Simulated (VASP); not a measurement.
# YSe in VASP: notebook

YSe is run at these levels: PBEsol; tasks: single point.

Program: VASP 6.6.1. These are calculated values, not measurements. Logs are shortened: lines on timing, memory, paths and dates and some standing lists are left out, and cuts for length are marked.

### 1 The cell of the first run

Symmetry: Fm-3m, No. 225, cubic system. The conventional cell has a = 5.689 Å, b = 5.689 Å, c = 5.689 Å, α = 90.00°, β = 90.00°, γ = 90.00°. Y (site symmetry m-3m) has 6 Se at 2.84 Å within 3.7 Å. Se (site symmetry m-3m) has 6 Y at 2.84 Å within 3.7 Å.

### 2 Single point, PBEsol

Contents of INCAR:

```
ALGO = Normal
EDIFF = 1E-7
ENCUT = 520
GGA = PS
ISIF = 2
ISMEAR = 0
LASPH = T
LCHARG = T
LELF = T
LREAL = F
LVHAR = T
LWAVE = F
NBANDS = 16
NELM = 100
PREC = Accurate
SIGMA = 0.1
```

Contents of KPOINTS:

```
k-points
0
Gamma
  12 12 12
```

Contents of POSCAR:

```
YSe
1.0
    0.0000000000      2.8444892406      2.8444892406
    2.8444892406      0.0000000000      2.8444892406
    2.8444892406      2.8444892406      0.0000000000
Y Se
1 1
Direct
    0.0000000000      0.0000000000      0.0000000000
    0.5000000000      0.5000000000      0.5000000000
```

Potentials or basis: VASP PAW PBE potentials, release 64 (Y_sv, Se).

On the command line:

```console
$ cat potpaw_PBE.64/Y_sv/POTCAR potpaw_PBE.64/Se/POTCAR > POTCAR
$ mpirun -np 1 vasp_std > vasp.out
```

OUTCAR:

```text
EDIFF = 1E-7
   ENCUT = 520
   GGA = PS
   ISIF = 2
   ISMEAR = 0
   LASPH = T
   LREAL = F
   NELM = 100
   PREC = Accurate

 ion  position               nearest neighbor table
   1  0.000  0.000  0.000-   2 2.84   2 2.84   2 2.84   2 2.84   2 2.84   2 2.84
   2  0.500  0.500  0.500-   1 2.84   1 2.84   1 2.84   1 2.84   1 2.84   1 2.84

  LATTYP: Found a face centered cubic cell.
 ALAT       =     5.6889784812

  Lattice vectors:

 A1 = (   0.0000000000,   2.8444892406,   2.8444892406)
 A2 = (   2.8444892406,   0.0000000000,   2.8444892406)
 A3 = (   2.8444892406,   2.8444892406,   0.0000000000)

Analysis of symmetry for initial positions (statically):
=====================================================================
 Subroutine PRICEL returns:
 Original cell was already a primitive cell.

 Routine SETGRP: Setting up the symmetry group for a
 face centered cubic supercell.

 Subroutine GETGRP returns: Found 48 space group operations
 (whereof 48 operations were pure point group operations)
 out of a pool of 48 trial point group operations.

The static configuration has the point symmetry O_h .

Analysis of symmetry for dynamics (positions and initial velocities):
=====================================================================
 Subroutine PRICEL returns:
 Original cell was already a primitive cell.

 Routine SETGRP: Setting up the symmetry group for a
 face centered cubic supercell.

 Subroutine GETGRP returns: Found 48 space group operations
 (whereof 48 operations were pure point group operations)
 out of a pool of 48 trial point group operations.

The dynamic configuration has the point symmetry O_h .

 Subroutine INISYM returns: Found 48 space group operations
 (whereof 48 operations are pure point group operations),
 and found     1 'primitive' translations

----------------------------------------------------------------------------------------

                                     Primitive cell

  volume of cell :      46.0302

  direct lattice vectors                    reciprocal lattice vectors
     0.000000000  2.844489241  2.844489241    -0.175778482  0.175778482  0.175778482
     2.844489241  0.000000000  2.844489241     0.175778482 -0.175778482  0.175778482
     2.844489241  2.844489241  0.000000000     0.175778482  0.175778482 -0.175778482

  length of vectors
     4.022715262  4.022715262  4.022715262     0.304457261  0.304457261  0.304457261

  position of ions in fractional coordinates (direct lattice)
[... 73 lines left out ...]
   ISPIN  =      1    spin polarized calculation?
   LNONCOLLINEAR =      F non collinear calculations
   LSORBIT =      F    spin-orbit coupling
   LASPH  =      T    aspherical Exc in radial PAW
   ENCUT  =  520.0 eV  38.22 Ry    6.18 a.u.   7.48  7.48  7.48*2*pi/ulx,y,z
   NELM   =    100;   NELMIN=  2; NELMDL= -5     # of ELM steps
   EDIFF  = 0.1E-06   stopping-criterion for ELM
   LREAL  =      F    real-space projection
   EDIFFG = 0.1E-05   stopping-criterion for IOM
   NSW    =      0    number of steps for IOM
   IBRION =     -1    ionic relax: 0-MD 1-quasi-New 2-CG
   NFREE  =      0    steps in history (QN), initial steepest desc. (CG)
   ISIF   =      2    stress and relaxation
   ISYM   =      2    0-nonsym 1-usesym 2-fastsym
   POTIM  = 0.5000    time-step for ionic-motion
   TEBEG  =    0.0;   TEEND  =   0.0 temperature during run
   PSTRESS=    0.0 pullay stress
   NELECT =      17.0000    total number of electrons
   NUPDOWN=      -1.0000    fix difference up-down
   EMIN   =  10.00;   EMAX   =-10.00  energy-range for DOS
   EFERMI =   0.00;   METHOD = LEGACY
   ISMEAR =     0;   SIGMA  =   0.10  broadening in eV -4-tet -1-fermi 0-gaus
   EFERMI_NEDOS =   21; number of points for ismear=-14 and -15
   IALGO  =     38    algorithm
   IMIX   =      4    mixing-type and parameters
     AMIX     =   0.40;   BMIX     =  1.00
     AMIX_MAG =   1.60;   BMIX_MAG =  1.00
  volume/ion in A,a.u.               =      23.02       155.31
  Fermi-wavevector in a.u.,A,eV,Ry     =   1.174564  2.219605 18.770619  1.379602
  Thomas-Fermi vector in A             =   2.310959
   LORBIT       =      0    0 simple, 1 ext, 2 COOP (PROOUT), +10 PAW based schemes
   GGA     = PS    functional components
   LHFCALC =     F    Hartree Fock is set to
   AEXX    =    0.0000 exact exchange contribution
   IVDW    =     0    specifies the selected vdW correction
   LEPSILON=     F    determine dielectric tensor
   LRPA    =     F    only Hartree local field effects (RPA)
 non-spin polarized calculation
 Gauss-broadening in eV      SIGMA  =   0.10
  energy-cutoff  :      520.00
  volume of cell :       46.03
 maximum number of plane-waves:      1258
 NGX is ok and might be reduce to    30
   NGX = 15   NGY = 15   NGZ = 15

 number of electron      17.0000002 magnetization

 Free energy of the ion-electron system (eV)
  ---------------------------------------------------
  ext. energy  EPLUGINS =         0.00000000
  ---------------------------------------------------
  free energy    TOTEN  =       -14.39317103 eV

  energy without entropy =      -14.39061832  energy(sigma->0) =      -14.39189467

 E-fermi :   6.0583     XC(G=0): -10.4631

 val. band max:        6.0405773668   @ k =   0.1667   0.0000   0.0000
 cond. band min:       6.1611521459   @ k =  -0.1667   0.2500   0.0833
 fundamental gap:      0.1205747791
 Fermi energy:         6.0583028895

 k-point     1 :       0.0000    0.0000    0.0000
  band No.  band energies     occupation
      1     -37.4118      2.00000
      2     -17.4051      2.00000
      3     -17.4051      2.00000
      4     -17.4051      2.00000
      5      -9.1766      2.00000
      6       3.0803      2.00000
[... 433 lines left out ...]
      3     -17.4747      2.00000
      4     -17.4349      2.00000
      5      -8.1245      2.00000
      6      -0.5127      2.00000
[... 8 lines left out ...]
     15      12.9437      0.00000
     16      13.3949      0.00000

 [... further k-points ...]
[... 5 lines left out ...]
  --------------------------------------------------------------------------------------
  -------------------------------------------------------------------------------------
  Total        0.0219724      0.0219724      0.0219724      0.0000000      0.0000000      0.0000000
  in kB        0.7647968      0.7647968      0.7647968      0.0000000      0.0000000      0.0000000
  external PRESSURE =       0.7647968 kB  Pullay stress =       0.0000000 kB

 VOLUME and BASIS-vectors are now :
 -----------------------------------------------------------------------------
  energy-cutoff  :      520.00
  volume of cell :       46.03
      direct lattice vectors                 reciprocal lattice vectors
     0.000000000  2.844489241  2.844489241    -0.175778482  0.175778482  0.175778482
     2.844489241  0.000000000  2.844489241     0.175778482 -0.175778482  0.175778482
     2.844489241  2.844489241  0.000000000     0.175778482  0.175778482 -0.175778482

 POSITION                                       TOTAL-FORCE (eV/Angst)
 -----------------------------------------------------------------------------------
      0.00000      0.00000      0.00000        -0.000000      0.000000      0.000000
      2.84449      2.84449      2.84449         0.000000      0.000000     -0.000000
 -----------------------------------------------------------------------------------
    total drift:                               -0.000000      0.000000      0.000000

  FREE ENERGIE OF THE ION-ELECTRON SYSTEM (eV)
  ---------------------------------------------------
  free  energy   TOTEN  =       -14.3931710281 eV

  energy  without entropy=      -14.3906183151  energy(sigma->0) =      -14.39189467
```

stdout:

```text
POSCAR found type information on POSCAR Y Se
 POSCAR found :  2 types and       2 ions
 scaLAPACK will be used
 -----------------------------------------------------------------------------
|                                                                             |
|                                                                             |
|     You enforced a specific xc type in the INCAR file but a different       |
|     I HOPE YOU KNOW WHAT YOU ARE DOING!                                     |
|                                                                             |
 -----------------------------------------------------------------------------

 LDA part: xc-table for (Slater+PW92), standard interpolation
 POSCAR, INCAR and KPOINTS ok, starting setup
 FFT: planning ... GRIDC
 FFT: planning ... GRID_SOFT
 FFT: planning ... GRID
 WAVECAR not read
 entering main loop
```

Run time: 2 min. Hardware: 1 thread of Intel Xeon Platinum 8375C at 2.90GHz (Ice Lake), shared host; peak memory 0.22 GiB.

Results:

```yaml
Free_energy: -14.3932 eV
Pressure: 0.1 GPa
Band_gap_on_the_k_mesh: zero (an odd number of electrons rules out a gap without spin polarisation)
```

Caveat: the PAW data sets were made with another functional, which shifts forces and pressure a little.

### 3 Single point, PBEsol (strain along c alone, the other axes held: +4.5 %)

Contents of INCAR:

```
SYSTEM = YSe
PREC = Accurate ; ENCUT = 520
EDIFF = 1E-6 ; ISMEAR = 0
SIGMA = 0.1 ; LREAL = .FALSE.
LASPH = .TRUE. ; NELM = 100
ALGO = Normal ; ISIF = 2
LWAVE = .FALSE. ; LCHARG = .FALSE.
GGA = PS ; NBANDS = 25
```

Contents of KPOINTS:

```
regular mesh
0
G
  10 10 8
  0 0 0
```

Contents of POSCAR:

```
YSe
1.0
    2.8444892406      2.8444892406      0.0000000000
   -2.8444892406      2.8444892406      0.0000000000
    0.0000000000      0.0000000000      5.9449825129
Y Se
2 2
Direct
    0.0000000000      0.0000000000      0.0000000000
    0.5000000000      0.5000000000      0.5000000000
    0.5000000000      0.5000000000      0.0000000000
    0.0000000000      0.0000000000      0.5000000000
```

Potentials or basis: VASP PAW PBE potentials, release 64 (Y_sv, Se).

On the command line:

```console
$ cat potpaw_PBE.64/Y_sv/POTCAR potpaw_PBE.64/Se/POTCAR > POTCAR
$ mpirun -np 1 vasp_std > vasp.out
```

Wall time 6.4 min (1 thread of Intel Xeon Platinum 8375C at 2.90GHz (Ice Lake), shared host); peak memory 0.37 GiB.

Results (log left out):

- Free energy: -28.6752 eV
- Pressure: -3.0 GPa
- Band gap on the k mesh: zero (bands 17 and 18 overlap by 3.73 eV)

Stress tensor (GPa, compression positive):
```
-0.94  0.00  0.00
 0.00 -0.94  0.00
 0.00  0.00 -7.06
```

Levels at points of the mesh, in eV from the Fermi level:
```
           k point  band 15  band 16  band 17  band 18  band 19  band 20
(0.00, 0.00, 0.00)    -2.98    -2.98    -2.12    -0.46    -0.09    -0.09
(0.50, 0.00, 0.00)    -4.75    -4.75     1.39     1.39     1.46     1.46
(0.50, 0.50, 0.00)    -3.92    -3.92    -2.12    -2.12     1.58     1.58
(0.00, 0.00, 0.50)    -3.56    -3.56    -1.43    -1.43     1.05     1.05
(0.50, 0.00, 0.50)    -4.83    -4.83     1.61     1.61     2.16     2.16
(0.50, 0.50, 0.50)    -4.96    -4.96     0.53     0.53     0.53     0.53
```

Caveat: the cell differs from its parent crystal (strain along c alone, the other axes held: +4.5 %); the stress differs along the axes, from -7 to -1 GPa; the PAW data sets were made with another functional, which shifts forces and pressure a little.

The gap in the log of VASP goes by the Fermi energy; the results here count the filled bands.